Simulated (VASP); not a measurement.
# ThAs (Fm-3m) in VASP: relaxation of the atoms with PBEsol

Aim: the relaxation of the atoms of ThAs with PBEsol.

All numbers are computed with VASP 6.6.1; they aren't measurements. Logs are shortened: lines on timing, memory, paths and dates and some standing lists are left out, and cuts for length are marked.

### Step 1. The cell of the first run

It takes space group Fm-3m (No. 225, cubic). Conventional cell: a = 5.972 Å, b = 5.972 Å, c = 5.972 Å, α = 90.00°, β = 90.00°, γ = 90.00°. Th (site symmetry m-3m) has 6 As at 2.99 Å within 3.9 Å. Within 3.9 Å of As (site symmetry m-3m) lie 6 Th at 2.99 Å.

### Step 2. Relaxation of the atoms, PBEsol

File INCAR:

```
ALGO = Normal
EDIFF = 1E-7
EDIFFG = -0.002
ENCUT = 450
GGA = PS
GGA_COMPAT = False
IBRION = 2
ISIF = 2
ISMEAR = -1
LASPH = True
LCHARG = False
LMAXMIX = 6
LREAL = False
LWAVE = False
NELM = 200
NELMIN = 4
NSW = 100
PREC = Accurate
SIGMA = 0.1
```

File KPOINTS:

```
k-points
0
Gamma
  14 14 14
```

File POSCAR:

```
ThAs
1.0
    0.0000000000      2.9860000000      2.9860000000
    2.9860000000      0.0000000000      2.9860000000
    2.9860000000      2.9860000000      0.0000000000
Th As
1 1
Direct
    0.0000000000      0.0000000000      0.0000000000
    0.5000000000      0.5000000000      0.5000000000
```

Potentials or basis: VASP PAW PBE potentials, release 64 (Th, As).

The run is started by

```
cat potpaw_PBE.64/Th/POTCAR potpaw_PBE.64/As/POTCAR > POTCAR
mpirun -np 1 vasp_std > vasp.out
```

OUTCAR:

```text
EDIFF = 1E-7
   EDIFFG = -0.002
   ENCUT = 450
   GGA = PS
   IBRION = 2
   ISIF = 2
   ISMEAR = -1
   LASPH = True
   LREAL = False
   NELM = 200
   NELMIN = 4
   NSW = 100
   PREC = Accurate

 ion  position               nearest neighbor table
   1  0.000  0.000  0.000-   2 2.99   2 2.99   2 2.99   2 2.99   2 2.99   2 2.99
   2  0.500  0.500  0.500-   1 2.99   1 2.99   1 2.99   1 2.99   1 2.99   1 2.99

  LATTYP: Found a face centered cubic cell.
 ALAT       =     5.9720000000

  Lattice vectors:

 A1 = (   0.0000000000,   2.9860000000,   2.9860000000)
 A2 = (   2.9860000000,   0.0000000000,   2.9860000000)
 A3 = (   2.9860000000,   2.9860000000,   0.0000000000)

Analysis of symmetry for initial positions (statically):
=====================================================================
 Subroutine PRICEL returns:
 Original cell was already a primitive cell.

 Routine SETGRP: Setting up the symmetry group for a
 face centered cubic supercell.

 Subroutine GETGRP returns: Found 48 space group operations
 (whereof 48 operations were pure point group operations)
 out of a pool of 48 trial point group operations.

The static configuration has the point symmetry O_h .

Analysis of symmetry for dynamics (positions and initial velocities):
=====================================================================
 Subroutine PRICEL returns:
 Original cell was already a primitive cell.

 Routine SETGRP: Setting up the symmetry group for a
 face centered cubic supercell.

 Subroutine GETGRP returns: Found 48 space group operations
 (whereof 48 operations were pure point group operations)
 out of a pool of 48 trial point group operations.

The dynamic configuration has the point symmetry O_h .

 Subroutine INISYM returns: Found 48 space group operations
 (whereof 48 operations are pure point group operations),
 and found     1 'primitive' translations

----------------------------------------------------------------------------------------

                                     Primitive cell

  volume of cell :      53.2475

  direct lattice vectors                    reciprocal lattice vectors
     0.000000000  2.986000000  2.986000000    -0.167448091  0.167448091  0.167448091
     2.986000000  0.000000000  2.986000000     0.167448091 -0.167448091  0.167448091
     2.986000000  2.986000000  0.000000000     0.167448091  0.167448091 -0.167448091

  length of vectors
     4.222841697  4.222841697  4.222841697     0.290028601  0.290028601  0.290028601

  position of ions in fractional coordinates (direct lattice)
     0.000000000  0.000000000  0.000000000
     0.500000000  0.500000000  0.500000000

  ion indices of the primitive-cell ions
   primitive index   ion index
                 1           1
                 2           2

----------------------------------------------------------------------------------------

 KPOINTS: k-points

Automatic generation of k-mesh.
 Grid dimensions read from file:
 generate k-points for:   14   14   14

 Generating k-lattice:

  Cartesian coordinates                     Fractional coordinates (reciprocal lattice)
    -0.011960578  0.011960578  0.011960578     0.071428571  0.000000000  0.000000000
     0.011960578 -0.011960578  0.011960578     0.000000000  0.071428571  0.000000000
     0.011960578  0.011960578 -0.011960578     0.000000000  0.000000000  0.071428571

  Length of vectors
     0.020716329  0.020716329  0.020716329

  Shift w.r.t. Gamma in fractional coordinates (k-lattice)
     0.000000000  0.000000000  0.000000000

 Subroutine IBZKPT returns following result:
 ===========================================

 Found    104 irreducible k-points:

 Following reciprocal coordinates:
            Coordinates               Weight
  0.000000  0.000000  0.000000      1.000000
  0.071429  0.000000  0.000000      8.000000
  0.142857  0.000000  0.000000      8.000000
  0.214286  0.000000  0.000000      8.000000
  0.285714  0.000000  0.000000      8.000000
  0.357143  0.000000  0.000000      8.000000
[... 16 lines left out ...]
  0.214286  0.142857  0.000000     24.000000
  0.285714  0.142857  0.000000     24.000000
 [... further k-points ...]
   k-points           NKPTS =    104   k-points in BZ     NKDIM =    104   number of bands    NBANDS=     12
   number of dos      NEDOS =    301   number of ions     NIONS =      2
   total plane-waves  NPLWV =  27000
   dimension x,y,z NGX =    30 NGY =   30 NGZ =   30
   dimension x,y,z NGXF=    60 NGYF=   60 NGZF=   60
   ions per type =               1   1
   NGX,Y,Z   is equivalent  to a cutoff of  11.81, 11.81, 11.81 a.u.
   NGXF,Y,Z  is equivalent  to a cutoff of  23.62, 23.62, 23.62 a.u.
 SYSTEM =  unknown system
   PREC   = accura    normal or accurate (medium, high low for compatibility)
   ISTART =      0    job   : 0-new  1-cont  2-samecut
   ICHARG =      2    charge: 1-file 2-atom 10-const
   ISPIN  =      1    spin polarized calculation?
   LNONCOLLINEAR =      F non collinear calculations
   LSORBIT =      F    spin-orbit coupling
   LASPH  =      T    aspherical Exc in radial PAW
   ENCUT  =  450.0 eV  33.07 Ry    5.75 a.u.   7.30  7.30  7.30*2*pi/ulx,y,z
   NELM   =    200;   NELMIN=  4; NELMDL= -5     # of ELM steps
   EDIFF  = 0.1E-06   stopping-criterion for ELM
   LREAL  =      F    real-space projection
   EDIFFG = -.2E-02   stopping-criterion for IOM
   NSW    =    100    number of steps for IOM
   IBRION =      2    ionic relax: 0-MD 1-quasi-New 2-CG
   NFREE  =      1    steps in history (QN), initial steepest desc. (CG)
   ISIF   =      2    stress and relaxation
   ISYM   =      2    0-nonsym 1-usesym 2-fastsym
   POTIM  = 0.5000    time-step for ionic-motion
   TEBEG  =    0.0;   TEEND  =   0.0 temperature during run
   PSTRESS=    0.0 pullay stress
   NELECT =      17.0000    total number of electrons
   NUPDOWN=      -1.0000    fix difference up-down
   EMIN   =  10.00;   EMAX   =-10.00  energy-range for DOS
   EFERMI =   0.00;   METHOD = LEGACY
   ISMEAR =    -1;   SIGMA  =   0.10  broadening in eV -4-tet -1-fermi 0-gaus
   EFERMI_NEDOS =   21; number of points for ismear=-14 and -15
   IALGO  =     38    algorithm
   IMIX   =      4    mixing-type and parameters
     AMIX     =   0.40;   BMIX     =  1.00
     AMIX_MAG =   1.60;   BMIX_MAG =  1.00
  volume/ion in A,a.u.               =      26.62       179.67
  Fermi-wavevector in a.u.,A,eV,Ry     =   1.118900  2.114415 17.033645  1.251938
  Thomas-Fermi vector in A             =   2.255535
   LORBIT       =      0    0 simple, 1 ext, 2 COOP (PROOUT), +10 PAW based schemes
   GGA     = PS    functional components
   LHFCALC =     F    Hartree Fock is set to
   AEXX    =    0.0000 exact exchange contribution
   IVDW    =     0    specifies the selected vdW correction
   LEPSILON=     F    determine dielectric tensor
   LRPA    =     F    only Hartree local field effects (RPA)
 conjugate gradient relaxation of ions
 non-spin polarized calculation
  energy-cutoff  :      450.00
  volume of cell :       53.25
 maximum number of plane-waves:      1185
 NGX is ok and might be reduce to    30
   NGX = 15   NGY = 15   NGZ = 15

 number of electron      17.0000000 magnetization

 Free energy of the ion-electron system (eV)
  ---------------------------------------------------
  ext. energy  EPLUGINS =         0.00000000
  ---------------------------------------------------
  free energy    TOTEN  =       -16.01936320 eV

  energy without entropy =      -15.97834100  energy(sigma->0) =      -15.99885210

 E-fermi :   6.8411     XC(G=0): -10.6268

 val. band max:        6.8395051891   @ k =  -0.0714   0.0714   0.0000
 cond. band min:       6.8478641937   @ k =  -0.4286   0.2857   0.0714
 fundamental gap:      0.0083590046
 Fermi energy:         6.8411328444

 k-point     1 :       0.0000    0.0000    0.0000
  band No.  band energies     occupation
      1     -33.0067      2.00000
      2     -10.7318      2.00000
      3     -10.7318      2.00000
      4     -10.7318      2.00000
      5      -4.7691      2.00000
      6       5.3104      2.00000
      7       5.3104      2.00000
      8       5.3104      2.00000
      9       6.9532      0.49171
     10       6.9532      0.49171
     11       6.9532      0.49171
     12       8.0169      0.00002

 k-point     2 :       0.0714    0.0000    0.0000
  band No.  band energies     occupation
      1     -33.0052      2.00000
      2     -10.7842      2.00000
      3     -10.7344      2.00000
      4     -10.7344      2.00000
      5      -4.6739      2.00000
      6       4.9980      2.00000
      7       5.1466      2.00000
      8       5.1466      2.00000
      9       6.9091      0.67254
     10       7.0281      0.26726
     11       7.0281      0.26726
     12       8.2522      0.00000

 k-point     3 :       0.1429    0.0000    0.0000
  band No.  band energies     occupation
      1     -33.0010      2.00000
      2     -10.9243      2.00000
      3     -10.7418      2.00000
      4     -10.7418      2.00000
      5      -4.4090      2.00000
      6       4.3093      2.00000
      7       4.7736      2.00000
      8       4.7736      2.00000
      9       6.8485      0.96317
     10       7.2254      0.04198
     11       7.2254      0.04198
     12       8.5313      0.00000

 k-point     4 :       0.2143    0.0000    0.0000
  band No.  band energies     occupation
      1     -32.9948      2.00000
      2     -11.1123      2.00000
      3     -10.7523      2.00000
      4     -10.7523      2.00000
      5      -4.0273      2.00000
      6       3.5346      2.00000
      7       4.3569      2.00000
      8       4.3569      2.00000
      9       6.8775      0.82017
     10       7.5072      0.00256
     11       7.5072      0.00256
     12       8.7684      0.00000

 k-point     5 :       0.2857    0.0000    0.0000
  band No.  band energies     occupation
      1     -32.9880      2.00000
      2     -11.3046      2.00000
      3     -10.7638      2.00000
      4     -10.7638      2.00000
      5      -3.5952      2.00000
      6       2.8068      2.00000
      7       3.9859      2.00000
      8       3.9859      2.00000
      9       7.0421      0.23648
     10       7.8272      0.00010
     11       7.8272      0.00010
     12       8.9182      0.00000
[... 228 lines left out ...]
      1     -33.0028      2.00000
      2     -10.8544      2.00000
      3     -10.7574      2.00000
      4     -10.7304      2.00000
      5      -4.5256      2.00000
      6       4.5156      2.00000
      7       4.8273      2.00000
      8       5.1345      2.00000
      9       6.8395      1.00814
     10       7.0449      0.23056
     11       7.2982      0.02048
     12       8.2471      0.00000

 k-point    22 :       0.1429    0.1429    0.0000
  band No.  band energies     occupation
      1     -32.9991      2.00000
      2     -10.9104      2.00000
      3     -10.7796      2.00000
      4     -10.7796      2.00000
      5      -4.3435      2.00000
      6       3.7422      2.00000
      7       5.1104      2.00000
      8       5.1104      2.00000
      9       6.2497      1.99462
     10       7.6269      0.00077
     11       7.6269      0.00077
     12       8.2198      0.00000

 k-point    23 :       0.2143    0.1429    0.0000
  band No.  band energies     occupation
      1     -32.9945      2.00000
      2     -11.0265      2.00000
      3     -10.8013      2.00000
      4     -10.7914      2.00000
      5      -4.1230      2.00000
      6       3.3241      2.00000
      7       4.8553      2.00000
      8       4.9483      2.00000
      9       6.1682      1.99761
     10       7.8282      0.00010
     11       7.8857      0.00006
     12       8.3745      0.00000

 k-point    24 :       0.2857    0.1429    0.0000
  band No.  band energies     occupation
      1     -32.9885      2.00000
      2     -11.1832      2.00000
      3     -10.8191      2.00000
      4     -10.8023      2.00000
      5      -3.8331      2.00000
      6       2.9534      2.00000
      7       4.4097      2.00000
      8       4.6385      2.00000
      9       6.2945      1.99158
     10       7.9955      0.00002
     11       8.1355      0.00000
     12       8.6110      0.00000

 [... further k-points ...]
[... 5 lines left out ...]
  --------------------------------------------------------------------------------------
  -------------------------------------------------------------------------------------
  Total       -0.3911959     -0.3911959     -0.3911959      0.0000000     -0.0000000     -0.0000000
  in kB      -11.7707848    -11.7707848    -11.7707848      0.0000000     -0.0000000     -0.0000000
  external PRESSURE =     -11.7707848 kB  Pullay stress =       0.0000000 kB

 VOLUME and BASIS-vectors are now :
 -----------------------------------------------------------------------------
  energy-cutoff  :      450.00
  volume of cell :       53.25
      direct lattice vectors                 reciprocal lattice vectors
     0.000000000  2.986000000  2.986000000    -0.167448091  0.167448091  0.167448091
     2.986000000  0.000000000  2.986000000     0.167448091 -0.167448091  0.167448091
     2.986000000  2.986000000  0.000000000     0.167448091  0.167448091 -0.167448091

 POSITION                                       TOTAL-FORCE (eV/Angst)
 -----------------------------------------------------------------------------------
      0.00000      0.00000      0.00000         0.000000     -0.000000      0.000000
      2.98600      2.98600      2.98600        -0.000000      0.000000     -0.000000
 -----------------------------------------------------------------------------------
    total drift:                               -0.000000      0.000000      0.000000

  FREE ENERGIE OF THE ION-ELECTRON SYSTEM (eV)
  ---------------------------------------------------
  free  energy   TOTEN  =       -16.0193631958 eV

  energy  without entropy=      -15.9783410014  energy(sigma->0) =      -15.99885210

 reached required accuracy - stopping structural energy minimisation
```

It took 2 min on 1 thread of Intel Xeon 8259CL, shared host; peak memory 0.24 GiB.

What came out:

```
Free energy             : -16.0194 eV
Pressure after relaxing : -1.2 GPa
Band gap on the k mesh  : zero (an odd number of electrons rules out a gap without spin polarisation)
```

Final structure:
```cif
data_structure
_symmetry_space_group_name_H-M 'P 1'
_symmetry_Int_Tables_number 1
_cell_length_a 4.2228
_cell_length_b 4.2228
_cell_length_c 4.2228
_cell_angle_alpha 60.000
_cell_angle_beta 60.000
_cell_angle_gamma 60.000
_cell_volume 53.25
loop_
_atom_site_label
_atom_site_type_symbol
_atom_site_fract_x
_atom_site_fract_y
_atom_site_fract_z
_atom_site_occupancy
Th1 Th 0.00000 0.00000 0.00000 1
As1 As 0.50000 0.50000 0.50000 1
```

Caveat: the relaxation stopped at its first step, so nothing moved; the PAW data sets were made with another functional, which shifts forces and pressure a little; spin-orbit coupling is left out, which moves the levels of the heavy elements; an odd number of electrons without spin polarisation forces a metal; a magnetic or distorted state may lie lower.
